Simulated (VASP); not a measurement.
# Sr3Cr2O8: magnetic orders, part 2 of 3

Wanted: the lowest of several collinear orders of Sr3Cr2O8. The start is a cell from a database of measured crystal structures.

VASP 6.6.1, plane waves and PAW; the level of theory is named at each step.

Still holding for the runs below: The magnetic state follows from one typed start and may not be the lowest.

So far: The starting structure; Magnetic order, start order ferro.

### Step 2. Magnetic order, start order ferro (continued)

Level of this step: PBE, DFT+U (Cr d 3.5 eV), spin-polarised, from parallel moments; plane waves and PAW (Sr_sv, Cr_pv, O) (VASP).

Spin density in the ac plane of the conventional cell at fractional y = 0.000, with atoms of Sr and Cr and O within 0.2 Å of it.

Values in e/Å³, 24 rows by 15 columns, each cell a mean:
```
 0.0  0.0  0.0  0.0  0.0  0.0  0.0  0.0  0.0  0.0  0.0  0.0  0.0  0.0  0.0
 0.0  0.0  0.0  0.0  0.0  0.0  0.0  0.0  0.0  0.0  0.0  0.0  0.0  0.0  0.0
 0.0  0.0  0.0  0.0  0.0  0.0  0.0  0.0  0.0  0.0  0.0  0.0  0.0  0.0  0.0
 0.0  0.0  0.0  0.0  0.0  0.0  0.0  0.0  0.0  0.0  0.0  0.0  0.0  0.0  0.0
 0.0  0.0  0.0  0.0  0.0  0.0  0.0  0.0  0.0  0.0  0.0  0.0  0.0  0.0  0.0
 0.0  0.0  0.0  0.0  0.0  0.0  0.0 -0.1 -0.1  0.0  0.0  0.0  0.0  0.0  0.0
 0.0  0.0  0.0  0.0  0.0  0.0  0.0  0.0  0.0  0.0  0.0  0.0  0.0  0.0  0.0
-0.1  0.0  0.0  0.0  0.0  0.0  0.0  0.0  0.0  0.0  0.0  0.0  0.0  0.0  0.0
 0.0  0.0  0.0  0.0  0.0  0.0  0.0  0.0  0.0  0.0  0.0  0.0  0.0  0.0  0.0
 1.2  0.6  0.1  0.0  0.0  0.0  0.0  0.0  0.0  0.0  0.0  0.0  0.0  0.3  1.0
 0.2  0.1  0.0  0.0  0.0  0.0  0.0  0.0  0.0  0.0  0.0  0.0  0.0  0.1  0.2
 0.0  0.0  0.0  0.0  0.0  0.0  0.0  0.0  0.0  0.0  0.0  0.0  0.0  0.0  0.0
 0.0  0.0  0.0  0.0  0.0  0.0  0.0  0.0  0.0  0.0  0.0  0.0  0.0  0.0  0.0
 0.4  0.3  0.1  0.0  0.0  0.0  0.0  0.0  0.0  0.0  0.0  0.0  0.0  0.2  0.4
 1.0  0.5  0.1  0.0  0.0  0.0  0.0  0.0  0.0  0.0  0.0  0.0  0.0  0.3  0.8
 0.0  0.0  0.0  0.0  0.0  0.0  0.0  0.0  0.0  0.0  0.0  0.0  0.0  0.0  0.0
-0.1  0.0  0.0  0.0  0.0  0.0  0.0  0.0  0.0  0.0  0.0  0.0  0.0  0.0  0.0
 0.0  0.0  0.0  0.0  0.0  0.0  0.0  0.0  0.0  0.0  0.0  0.0  0.0  0.0  0.0
 0.0  0.0  0.0  0.0  0.0  0.0  0.0 -0.1  0.0  0.0  0.0  0.0  0.0  0.0  0.0
 0.0  0.0  0.0  0.0  0.0  0.0  0.0  0.0  0.0  0.0  0.0  0.0  0.0  0.0  0.0
 0.0  0.0  0.0  0.0  0.0  0.0  0.0  0.0  0.0  0.0  0.0  0.0  0.0  0.0  0.0
 0.0  0.0  0.0  0.0  0.0  0.0  0.0  0.0  0.0  0.0  0.0  0.0  0.0  0.0  0.0
 0.0  0.0  0.0  0.0  0.0  0.0  0.0  0.0  0.0  0.0  0.0  0.0  0.0  0.0  0.0
 0.0  0.0  0.0  0.0  0.0  0.0  0.0  0.0  0.0  0.0  0.0  0.0  0.0  0.0  0.0
```
Columns run along a (5.6 Å), rows up along c (20.2 Å), edges of the conventional cell, whose origin can differ from the input's. Atoms in or near the plane, at fractional coordinates: Sr at (0.00, 0.00), Sr at (0.00, 0.20), Sr at (0.00, 0.80), Cr at (0.00, 0.41), Cr at (0.00, 0.60), O at (0.00, 0.32), O at (0.00, 0.68), O at (0.50, 0.23), O at (0.50, 0.77).

Valence density in the ac plane of the conventional cell at fractional y = 0.000, with atoms of Sr and Cr and O within 0.2 Å of it. It is the smooth field of the valence electrons, not physical close to the nuclei.

Values in units of 1e0 e/Å³, 24 rows by 15 columns, each cell a mean:
```
2.3 1.7 0.7 0.1 0.0 0.0 0.0 0.0 0.0 0.0 0.0 0.1 0.4 1.2 2.1
0.2 0.2 0.2 0.2 0.2 0.1 0.1 0.1 0.1 0.1 0.2 0.2 0.2 0.2 0.2
0.1 0.1 0.3 0.6 0.5 0.3 0.1 0.1 0.1 0.2 0.4 0.6 0.4 0.2 0.1
0.6 0.4 0.2 0.2 0.1 0.1 0.1 0.1 0.1 0.1 0.1 0.2 0.2 0.3 0.5
3.0 2.3 0.9 0.2 0.1 0.2 0.7 1.3 1.0 0.4 0.1 0.1 0.5 1.7 2.8
2.0 1.4 0.5 0.1 0.2 0.7 2.9 6.2 4.6 1.3 0.3 0.1 0.3 1.0 1.8
0.6 0.4 0.1 0.1 0.1 0.2 0.4 0.8 0.6 0.3 0.1 0.1 0.1 0.2 0.5
6.0 2.7 0.6 0.1 0.0 0.0 0.1 0.1 0.1 0.0 0.0 0.1 0.3 1.4 4.7
2.6 1.3 0.4 0.1 0.0 0.0 0.0 0.0 0.0 0.0 0.0 0.1 0.2 0.7 2.1
9.5 4.8 0.9 0.3 0.2 0.1 0.1 0.0 0.1 0.1 0.2 0.3 0.4 2.5 8.0
2.5 1.2 0.5 0.6 0.5 0.3 0.1 0.1 0.1 0.2 0.4 0.6 0.5 0.7 2.0
0.1 0.1 0.1 0.1 0.1 0.1 0.1 0.0 0.1 0.1 0.1 0.1 0.1 0.1 0.1
0.1 0.1 0.1 0.2 0.2 0.1 0.1 0.1 0.1 0.1 0.2 0.2 0.2 0.1 0.1
4.4 2.1 0.7 0.6 0.5 0.3 0.1 0.1 0.1 0.2 0.4 0.6 0.6 1.2 3.6
8.2 4.1 0.7 0.2 0.2 0.1 0.1 0.0 0.0 0.1 0.1 0.2 0.4 2.1 6.8
3.3 1.6 0.4 0.1 0.0 0.0 0.0 0.0 0.0 0.0 0.0 0.1 0.2 0.9 2.6
5.0 2.3 0.5 0.1 0.0 0.0 0.1 0.1 0.1 0.1 0.0 0.1 0.2 1.2 4.0
0.5 0.3 0.1 0.1 0.1 0.3 0.8 1.6 1.2 0.4 0.1 0.1 0.1 0.2 0.4
2.5 1.8 0.7 0.2 0.2 0.6 2.9 6.1 4.6 1.3 0.3 0.1 0.4 1.3 2.3
2.6 1.9 0.8 0.2 0.1 0.1 0.4 0.6 0.5 0.2 0.1 0.1 0.4 1.4 2.4
0.3 0.2 0.2 0.2 0.2 0.1 0.1 0.1 0.1 0.1 0.2 0.2 0.2 0.2 0.3
0.1 0.1 0.3 0.6 0.6 0.3 0.1 0.1 0.1 0.2 0.4 0.6 0.4 0.2 0.1
0.4 0.3 0.2 0.2 0.2 0.1 0.1 0.1 0.1 0.1 0.1 0.2 0.2 0.2 0.3
2.8 2.1 0.8 0.2 0.0 0.0 0.0 0.0 0.0 0.0 0.0 0.1 0.4 1.5 2.6
```
Columns run along a (5.6 Å), rows up along c (20.2 Å), edges of the conventional cell, whose origin can differ from the input's. Atoms in or near the plane, at fractional coordinates: Sr at (0.00, 0.00), Sr at (0.00, 0.20), Sr at (0.00, 0.80), Cr at (0.00, 0.41), Cr at (0.00, 0.60), O at (0.00, 0.32), O at (0.00, 0.68), O at (0.50, 0.23), O at (0.50, 0.77).

The largest moment at the end is 1.22 μB, and the moments of the cell sum to 2.00 μB.

### Step 3. Magnetic order, start order antiferro

This step: PBE, DFT+U (Cr d 3.5 eV), spin-polarised, from moments of both signs; plane waves and PAW (Sr_sv, Cr_pv, O) (VASP 6.6.1).

INCAR

```
SYSTEM = Sr3Cr2O8
PREC = Normal
ENCUT = 480
EDIFF = 1E-06
NELM = 150
ISMEAR = -1
SIGMA = 0.1
LREAL = .FALSE.
ALGO = Normal
GGA = PE
NBANDS = 62
ISPIN = 2
MAGMOM = 0 0 0 3 -3 0 0 0 0 0 0 0 0
LDAU = .TRUE.
LDAUTYPE = 2
LDAUL = -1 2 -1
LDAUU = 0 3.5 0
LDAUJ = 0 0 0
LDAUPRINT = 1
LASPH = .TRUE.
LMAXMIX = 4
LORBIT = 11
LWAVE = .FALSE.
LCHARG = .TRUE.
KPAR = 4
AMIX = 0.2
BMIX = 1E-04
AMIX_MAG = 0.8
BMIX_MAG = 1E-04
```

POSCAR

```
Sr3Cr2O8
1.0
    2.7810000000      1.6056110986      6.7403300000
   -2.7810000000      1.6056110986      6.7403300000
    0.0000000000     -3.2112221972      6.7403300000
Sr Cr O
3 2 8
Direct
    0.0000000000      0.0000000000      0.0000000000
    0.2030000000      0.2030000000      0.2030000000
    0.7970000000      0.7970000000      0.7970000000
    0.4050000000      0.4050000000      0.4050000000
    0.5950000000      0.5950000000      0.5950000000
    0.3230000000      0.3230000000      0.3230000000
    0.6770000000      0.6770000000      0.6770000000
    0.7330000000      0.2250000000      0.7330000000
    0.7330000000      0.7330000000      0.2250000000
    0.2250000000      0.7330000000      0.7330000000
    0.2670000000      0.7750000000      0.2670000000
    0.7750000000      0.2670000000      0.2670000000
    0.2670000000      0.2670000000      0.7750000000
```

KPOINTS

```
Automatic mesh
0
Gamma
6 6 6
0 0 0
```

The projector-augmented-wave data sets are Sr_sv, Cr_pv and O (PBE family, release 64).

Command:

```console
$ mpirun -np 4 vasp_std
```

The program printed:

```text
[... set-up lines as in an earlier step ...]
 entering main loop
       N       E                     dE             d eps       ncg     rms          rms(c)
DAV:   1     0.101442866353E+04    0.10144E+04   -0.53267E+04  8032   0.158E+03
DAV:   2    -0.828089404558E+01   -0.10227E+04   -0.98367E+03  9360   0.431E+02
DAV:   3    -0.111922121707E+03   -0.10364E+03   -0.10287E+03 10862   0.141E+02
DAV:   4    -0.115088784025E+03   -0.31667E+01   -0.31463E+01 10664   0.235E+01
DAV:   5    -0.115254586785E+03   -0.16580E+00   -0.16550E+00 13888   0.447E+00    0.649E+01
DAV:   6    -0.872087198743E+02    0.28046E+02   -0.87877E+01 11010   0.582E+01    0.271E+01
DAV:   7    -0.884053557135E+02   -0.11966E+01   -0.23777E+01 10748   0.224E+01    0.290E+01
DAV:   8    -0.881639352389E+02    0.24142E+00   -0.17136E+00 11240   0.937E+00    0.189E+01
DAV:   9    -0.888296859217E+02   -0.66575E+00   -0.20127E+00 10438   0.146E+01    0.894E+00
DAV:  10    -0.881678048600E+02    0.66188E+00   -0.74143E-01 10420   0.972E+00    0.122E+00
DAV:  11    -0.881608789190E+02    0.69259E-02   -0.78380E-02 10068   0.165E+00    0.722E-01
DAV:  12    -0.881605113153E+02    0.36760E-03   -0.10518E-02 10130   0.501E-01    0.692E-01
DAV:  13    -0.881621482129E+02   -0.16369E-02   -0.13727E-03 11400   0.324E-01    0.665E-01
DAV:  14    -0.881606594852E+02    0.14887E-02   -0.61546E-03 12726   0.526E-01    0.259E-01
DAV:  15    -0.881606885609E+02   -0.29076E-04   -0.86311E-04  9560   0.128E-01    0.136E-01
DAV:  16    -0.881606724624E+02    0.16099E-04   -0.49545E-05 11624   0.301E-02    0.120E-01
DAV:  17    -0.881606351865E+02    0.37276E-04   -0.73157E-05 10688   0.553E-02    0.693E-02
DAV:  18    -0.881606264394E+02    0.87471E-05   -0.91472E-05  9200   0.448E-02    0.304E-02
DAV:  19    -0.881606274937E+02   -0.10543E-05   -0.13681E-05  9408   0.211E-02    0.145E-02
DAV:  20    -0.881606266303E+02    0.86333E-06   -0.30450E-06  7384   0.842E-03
   1 F= -.88160627E+02 E0= -.88053204E+02  d E =-.214844E+00  mag=    -0.0000
```

Elapsed: 5.1 min, on 4 MPI ranks of AMD EPYC 7R43, shared host; peak memory 2.3 GiB; 20 min of CPU time.

(Continued in part 3 of 3.)

[Lines on the potential files, build, host, timing and source positions are cut from VASP's logs without a mark.]

[Logs are printed without paths, hosts, clocks, repeated set-up lines and the standing remarks that a program may print on its own settings, such as how far it seeks lower states.]

[Hosts, paths, dates, database ids (printed as entryN), source tags and the programs' standing remarks are cut or masked in the printed files.]

[Runs that stopped without an error message from VASP are left out.]

[In band tables of VASP the shares of atoms and orbitals are scaled to a sum of 1 inside the atoms' spheres.]
